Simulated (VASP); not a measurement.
## Ta4In3O16 (a cell with a defect): single point with PBE

Ta4In3O16 (a cell with a defect):

```xyz
23
Lattice="9.7412 0.0000 0.0000 0.0000 5.8234 0.0000 -0.1293 0.0000 5.1986" Properties=species:S:1:pos:R:3 pbc="T T T"
O     0.9295    0.6959    3.3848
O     3.5311    0.5823    4.7294
O     3.7811    4.9709    2.1077
O     1.5409    4.9591    0.5019
O     1.4167    2.1920    0.4629
O     3.4329    2.0762    2.3367
O     3.5652    3.2867    4.9928
O     1.5095    3.4852    3.0852
O     5.7995    0.8516    3.1249
O     8.0492    0.7695    4.6050
O     8.6535    5.1971    1.8392
O     6.0680    5.2385    0.4942
O     6.0310    2.5400    0.2250
O     8.1295    2.3250    2.1011
O     8.1223    3.5181    4.7943
O     6.1932    3.7419    2.8680
Ta    2.4956    3.7198    1.4523
Ta    2.2451    1.8292    3.9281
Ta    7.3881    4.0121    1.2547
Ta    7.1244    2.1045    3.7260
In   -0.0493    6.3223    5.7038
In    4.8625    1.0215    1.2400
In    4.7609    4.8058    3.9728
```

```yaml
Program: VASP 6.6.1
Task: single point
Functional: PBE
Potentials_or_basis: VASP PAW PBE potentials, release 64 (O, Ta_pv, In_d)
Cutoff: 520 eV
k_mesh: 2 × 3 × 3
Occupations: fermi-dirac, width 0.05 eV
Spin: no spin polarisation
Dipole_correction: no
Further_INCAR_settings: LREAL = Auto; ALGO = Fast; EDIFF = 1e-07; NBANDS = 106
```

- Pressure: 8.4 GPa
- Largest force: 0.981 eV/Å
- Band gap on the k mesh: none (metal or under the smearing width)

Forces in eV/Å, atoms in the order of the input:
```
O   -0.179 -0.131 -0.154
O    0.018 -0.062  0.011
O    0.005  0.093 -0.014
O   -0.256  0.065 -0.172
O   -0.100 -0.073  0.058
O    0.053  0.018 -0.072
O   -0.047 -0.005 -0.031
O   -0.111  0.037  0.039
O   -0.039 -0.120 -0.007
O    0.224 -0.244 -0.058
O    0.079  0.133  0.130
O   -0.023  0.008 -0.029
O    0.037 -0.046 -0.014
O    0.148 -0.088 -0.148
O    0.055 -0.094 -0.025
O   -0.026 -0.077  0.009
Ta   0.032 -0.061 -0.109
Ta   0.163  0.141 -0.007
Ta  -0.094 -0.115 -0.060
Ta  -0.070 -0.030  0.016
In   0.106  0.707  0.673
In  -0.009 -0.035 -0.018
In   0.035 -0.021 -0.017
```

Stress tensor (GPa, compression positive):
```
 8.48 -2.39  2.33
-2.39  8.68 -0.94
 2.33 -0.94  8.07
```

Levels at points of the mesh, in eV from the Fermi level:
```tsv
k point	band 88	band 89	band 90	band 91	band 92	band 93
(0.00, 0.00, 0.00)	-0.09	-0.06	0.01	0.04	4.09	4.65
(0.50, 0.00, 0.00)	-0.17	-0.04	0.03	0.05	4.35	4.62
```

Run time: 7.5 min on 1 thread of Intel(R) Xeon(R) 6975P-C (Granite Rapids) (shared host), peak memory 0.47 GiB.

Caveat: the k mesh is coarse (spacing up to 0.40 Å⁻¹), so the values aren't converged; an odd number of electrons without spin polarisation forces a metal; a magnetic or distorted state may lie lower. The run has no spin-orbit coupling, so splittings on Ta are missing.
